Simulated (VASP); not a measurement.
# BN (Fmm2) in VASP: notebook, part 2 of 2

VASP 6.6.1. The steps go on from the part before.

**5. Single point, PBE (N replaced by Bi, lengths x 1.298, strained and moved within the space group)**

Contents of INCAR:

```
PREC     = Accurate       # precision mode
ENCUT    = 520            # plane-wave cutoff, eV
EDIFF    = 1E-6           # SCF threshold, eV
ISMEAR   = 0              # smearing method
SIGMA    = 0.1            # smearing width, eV
LREAL    = F              # projectors in reciprocal space
LASPH    = T              # aspherical terms in the spheres
NELM     = 100            # most SCF steps
ALGO     = Fast           # electronic algorithm
ISIF     = 2              # what is computed and relaxed
LWAVE    = F              # write WAVECAR
LCHARG   = F              # write CHGCAR
GGA      = PE             # functional
NBANDS   = 16             # bands
```

Contents of KPOINTS:

```
Automatic mesh
0
Gamma
  16 16 16
```

Contents of POSCAR:

```
BiB
1.0
    0.0000000000      4.4148693817      2.7359501569
    1.5809135724      0.0000000000      2.7359501569
    1.5809135724      4.4148693817      0.0000000000
B Bi
1 1
Direct
    0.0000486500      0.0000486500      0.9999513500
    0.6666513400      0.6666513400      0.3333486600
```

Potentials or basis: VASP PAW PBE potentials, release 64 (B, Bi_d).

On the command line:

```bash
$ cat potpaw_PBE.64/B/POTCAR potpaw_PBE.64/Bi_d/POTCAR > POTCAR
$ mpirun -np 1 vasp_std > vasp.out
```

OUTCAR:

```text
PREC = Accurate
   ENCUT = 520
   EDIFF = 1E-6
   ISMEAR = 0
   LREAL = F
   LASPH = T
   NELM = 100
   ISIF = 2
   GGA = PE

 ion  position               nearest neighbor table
   1  0.000  0.000  1.000-   2 1.82   2 1.82   2 1.82
   2  0.667  0.667  0.333-   1 1.82   1 1.82   1 1.82

  LATTYP: Found a face centered orthorhombic cell.
 ALAT       =     3.1618271448
 B/A-ratio  =     1.7306133647
 C/A-ratio  =     2.7926064136

  Lattice vectors:

 A1 = (  -0.0000000000,   4.4148693817,   2.7359501569)
 A2 = (  -1.5809135724,   4.4148693817,   0.0000000000)
 A3 = (  -1.5809135724,   0.0000000000,   2.7359501569)

Analysis of symmetry for initial positions (statically):
=====================================================================
 Subroutine PRICEL returns:
 Original cell was already a primitive cell.

 Routine SETGRP: Setting up the symmetry group for a
 face centered orthorhombic supercell.

 Subroutine GETGRP returns: Found  4 space group operations
 (whereof  4 operations were pure point group operations)
 out of a pool of  8 trial point group operations.

The static configuration has the point symmetry C_2v.

Analysis of symmetry for dynamics (positions and initial velocities):
=====================================================================
 Subroutine PRICEL returns:
 Original cell was already a primitive cell.

 Routine SETGRP: Setting up the symmetry group for a
 face centered orthorhombic supercell.

 Subroutine GETGRP returns: Found  4 space group operations
 (whereof  4 operations were pure point group operations)
 out of a pool of  8 trial point group operations.

The dynamic configuration has the point symmetry C_2v.

 Subroutine INISYM returns: Found  4 space group operations
 (whereof  4 operations are pure point group operations),
 and found     1 'primitive' translations

----------------------------------------------------------------------------------------

                                     Primitive cell

  volume of cell :      38.1913

  direct lattice vectors                    reciprocal lattice vectors
     0.000000000  4.414869382  2.735950157    -0.316272824  0.113253634  0.182751867
     1.580913572  0.000000000  2.735950157     0.316272824 -0.113253634  0.182751867
     1.580913572  4.414869382  0.000000000     0.316272824  0.113253634 -0.182751867

  length of vectors
     5.193890153  3.159859330  4.689387954     0.382430555  0.382430555  0.382430555

  position of ions in fractional coordinates (direct lattice)
     0.000048650  0.000048650  0.999951350
     0.666651340  0.666651340  0.333348660

  ion indices of the primitive-cell ions
   primitive index   ion index
                 1           1
                 2           2

----------------------------------------------------------------------------------------

 KPOINTS: Automatic mesh

Automatic generation of k-mesh.
 Grid dimensions read from file:
 generate k-points for:   16   16   16

 Generating k-lattice:

  Cartesian coordinates                     Fractional coordinates (reciprocal lattice)
    -0.019767051  0.007078352  0.011421992     0.062500000  0.000000000 -0.000000000
     0.019767051 -0.007078352  0.011421992     0.000000000  0.062500000  0.000000000
     0.019767051  0.007078352 -0.011421992    -0.000000000 -0.000000000  0.062500000

  Length of vectors
     0.023901910  0.023901910  0.023901910

  Shift w.r.t. Gamma in fractional coordinates (k-lattice)
     0.000000000  0.000000000  0.000000000

 Subroutine IBZKPT returns following result:
 ===========================================

 Found    621 irreducible k-points:

 Following reciprocal coordinates:
            Coordinates               Weight
  0.000000  0.000000  0.000000      1.000000
  0.062500 -0.000000 -0.000000      8.000000
  0.125000 -0.000000 -0.000000      8.000000
  0.187500 -0.000000 -0.000000      8.000000
  0.250000 -0.000000 -0.000000      8.000000
  0.312500 -0.000000 -0.000000      8.000000
[... 16 lines left out ...]
 -0.125000  0.062500  0.000000      8.000000
 -0.062500  0.062500  0.000000      4.000000
 [... further k-points ...]
   k-points           NKPTS =    621   k-points in BZ     NKDIM =    621   number of bands    NBANDS=     16
   number of dos      NEDOS =    301   number of ions     NIONS =      2
   total plane-waves  NPLWV =  34560
   dimension x,y,z NGX =    40 NGY =   24 NGZ =   36
   dimension x,y,z NGXF=    80 NGYF=   48 NGZF=   72
   ions per type =               1   1
   NGX,Y,Z   is equivalent  to a cutoff of  12.80, 12.63, 12.76 a.u.
   NGXF,Y,Z  is equivalent  to a cutoff of  25.61, 25.25, 25.53 a.u.
 SYSTEM =  unknown system
   PREC   = accura    normal or accurate (medium, high low for compatibility)
   ISTART =      0    job   : 0-new  1-cont  2-samecut
   ICHARG =      2    charge: 1-file 2-atom 10-const
   ISPIN  =      1    spin polarized calculation?
   LNONCOLLINEAR =      F non collinear calculations
   LSORBIT =      F    spin-orbit coupling
   LASPH  =      T    aspherical Exc in radial PAW
   ENCUT  =  520.0 eV  38.22 Ry    6.18 a.u.   9.66  5.88  8.72*2*pi/ulx,y,z
   NELM   =    100;   NELMIN=  2; NELMDL= -5     # of ELM steps
   EDIFF  = 0.1E-05   stopping-criterion for ELM
   LREAL  =      F    real-space projection
   EDIFFG = 0.1E-04   stopping-criterion for IOM
   NSW    =      0    number of steps for IOM
   IBRION =     -1    ionic relax: 0-MD 1-quasi-New 2-CG
   NFREE  =      0    steps in history (QN), initial steepest desc. (CG)
   ISIF   =      2    stress and relaxation
   ISYM   =      2    0-nonsym 1-usesym 2-fastsym
   POTIM  = 0.5000    time-step for ionic-motion
   TEBEG  =    0.0;   TEEND  =   0.0 temperature during run
   PSTRESS=    0.0 pullay stress
   NELECT =      18.0000    total number of electrons
   NUPDOWN=      -1.0000    fix difference up-down
   EMIN   =  10.00;   EMAX   =-10.00  energy-range for DOS
   EFERMI =   0.00;   METHOD = LEGACY
   ISMEAR =     0;   SIGMA  =   0.10  broadening in eV -4-tet -1-fermi 0-gaus
   EFERMI_NEDOS =   21; number of points for ismear=-14 and -15
   IALGO  =     68    algorithm
   IMIX   =      4    mixing-type and parameters
     AMIX     =   0.40;   BMIX     =  1.00
     AMIX_MAG =   1.60;   BMIX_MAG =  1.00
  volume/ion in A,a.u.               =      19.10       128.86
  Fermi-wavevector in a.u.,A,eV,Ry     =   1.274024  2.407556 22.084122  1.623137
  Thomas-Fermi vector in A             =   2.406815
   LORBIT       =      0    0 simple, 1 ext, 2 COOP (PROOUT), +10 PAW based schemes
   GGA     = PE    functional components
   LHFCALC =     F    Hartree Fock is set to
   AEXX    =    0.0000 exact exchange contribution
   IVDW    =     0    specifies the selected vdW correction
   LEPSILON=     F    determine dielectric tensor
   LRPA    =     F    only Hartree local field effects (RPA)
 non-spin polarized calculation
 RMM-DIIS sequential band-by-band and
 Gauss-broadening in eV      SIGMA  =   0.10
  energy-cutoff  :      520.00
  volume of cell :       38.19
 maximum number of plane-waves:      1051
   NGX = 19   NGY = 11   NGZ = 17

 number of electron      18.0000000 magnetization

 Free energy of the ion-electron system (eV)
  ---------------------------------------------------
  ext. energy  EPLUGINS =         0.00000000
  ---------------------------------------------------
  free energy    TOTEN  =        -2.39027318 eV

  energy without entropy =       -2.38783088  energy(sigma->0) =       -2.38905203

 E-fermi :   8.2276     XC(G=0):  -9.7011

 val. band max:        8.2219992882   @ k =   0.3750   0.0625   0.3125
 cond. band min:       8.2311567810   @ k =   0.3125   0.0625   0.2500
 fundamental gap:      0.0091574928
 Fermi energy:         8.2276412952

 k-point     1 :       0.0000    0.0000    0.0000
  band No.  band energies     occupation
      1     -16.5198      2.00000
      2     -16.5193      2.00000
      3     -16.3734      2.00000
      4     -15.6510      2.00000
      5     -15.6484      2.00000
      6      -8.8560      2.00000
[... 8 lines left out ...]
     15      19.1865      0.00000
     16      20.9401      0.00000
[... 419 lines left out ...]
 k-point    24 :      -0.0625    0.0625    0.0000
  band No.  band energies     occupation
      1     -16.5087      2.00000
      2     -16.4609      2.00000
      3     -16.3231      2.00000
      4     -15.6815      2.00000
      5     -15.6548      2.00000
      6      -8.6482      2.00000
[... 8 lines left out ...]
     15      19.6435      0.00000
     16      21.2296      0.00000

 [... further k-points ...]
[... 5 lines left out ...]
  --------------------------------------------------------------------------------------
  -------------------------------------------------------------------------------------
  Total       34.1949284     -0.0742816     34.1919450      0.0000000      0.0000000      0.0000000
  in kB     1434.5249874     -3.1162177   1434.3998270      0.0000000      0.0000000      0.0000000
  external PRESSURE =     955.2695322 kB  Pullay stress =       0.0000000 kB

 VOLUME and BASIS-vectors are now :
 -----------------------------------------------------------------------------
  energy-cutoff  :      520.00
  volume of cell :       38.19
      direct lattice vectors                 reciprocal lattice vectors
     0.000000000  4.414869382  2.735950157    -0.316272824  0.113253634  0.182751867
     1.580913572  0.000000000  2.735950157     0.316272824 -0.113253634  0.182751867
     1.580913572  4.414869382  0.000000000     0.316272824  0.113253634 -0.182751867

 POSITION                                       TOTAL-FORCE (eV/Angst)
 -----------------------------------------------------------------------------------
      1.58091      4.41487      0.00027         0.000000      0.000000     -0.012398
      1.58091      4.41487      3.64785         0.000000      0.000000      0.012398
 -----------------------------------------------------------------------------------
    total drift:                               -0.000006      0.000043      0.000155

  FREE ENERGIE OF THE ION-ELECTRON SYSTEM (eV)
  ---------------------------------------------------
  free  energy   TOTEN  =        -2.3902731825 eV

  energy  without entropy=       -2.3878308836  energy(sigma->0) =       -2.38905203
```

Wall time 5.9 min (1 thread of Intel Xeon 6975P-C (Granite Rapids), shared host); peak memory 0.48 GiB.

Results:

* Free energy: -2.3903 eV
* Pressure: 95.5 GPa
* Largest force: 0.012 eV/Å
* Band gap on the k mesh: none (metal or under the smearing width)

Forces on the atoms (eV/Å):
```
B    0.000  0.000 -0.012
Bi   0.000  0.000  0.012
```

Stress tensor (GPa, compression positive):
```
143.45   0.00   0.00
  0.00  -0.31   0.00
  0.00   0.00 143.44
```

Caveat: the cell as given lies far from equilibrium; so large a pressure means that the cell lies far from this level's equilibrium, or that cutoff or potentials fall short; spin-orbit coupling is left out, which moves the levels of the heavy elements.

**6. Summary**

| level | potentials or basis | cell | k mesh | smearing | gap on the mesh (eV) | pressure (GPa) | largest force (eV/Å) |
| --- | --- | --- | --- | --- | --- | --- | --- |
| r2SCAN | VASP PAW PBE potentials, release 64 (B, N) | functional r2SCAN, strained and moved within the space group | 12 × 12 × 12 | gaussian 0.02 eV | 4.39 | 17.8 | 0.01 |
| PBE | VASP PAW PBE potentials, release 64 (B, As) | N replaced by As, lengths x 1.186, strained and moved within the space group | 12 × 12 × 12 | gaussian 0.02 eV | 0.30 | 61.5 | 0.02 |
| PBE | VASP PAW PBE potentials, release 64 (B, N) | one atom moved | 12 × 12 × 12 | gaussian 0.02 eV | 3.83 | 3.2 | 0.58 |
| PBE | VASP PAW PBE potentials, release 64 (B, Bi_d) | N replaced by Bi, lengths x 1.298, strained and moved within the space group | 16 × 16 × 16 | gaussian 0.1 eV | none | 95.5 | 0.01 |

Alike in all rows: task single point; no spin polarisation; cutoff (eV) 520.

Caveats: so large a pressure means that the cell lies far from this level's equilibrium, or that cutoff or potentials fall short (some runs); the cell as given lies far from equilibrium (some runs); the potentials were made for another functional, which shifts forces and pressure (some runs); spin-orbit coupling is left out, which moves the levels of the heavy elements (some runs).

Total energies depend on the potentials used, so only differences within one code and one set of settings carry meaning.
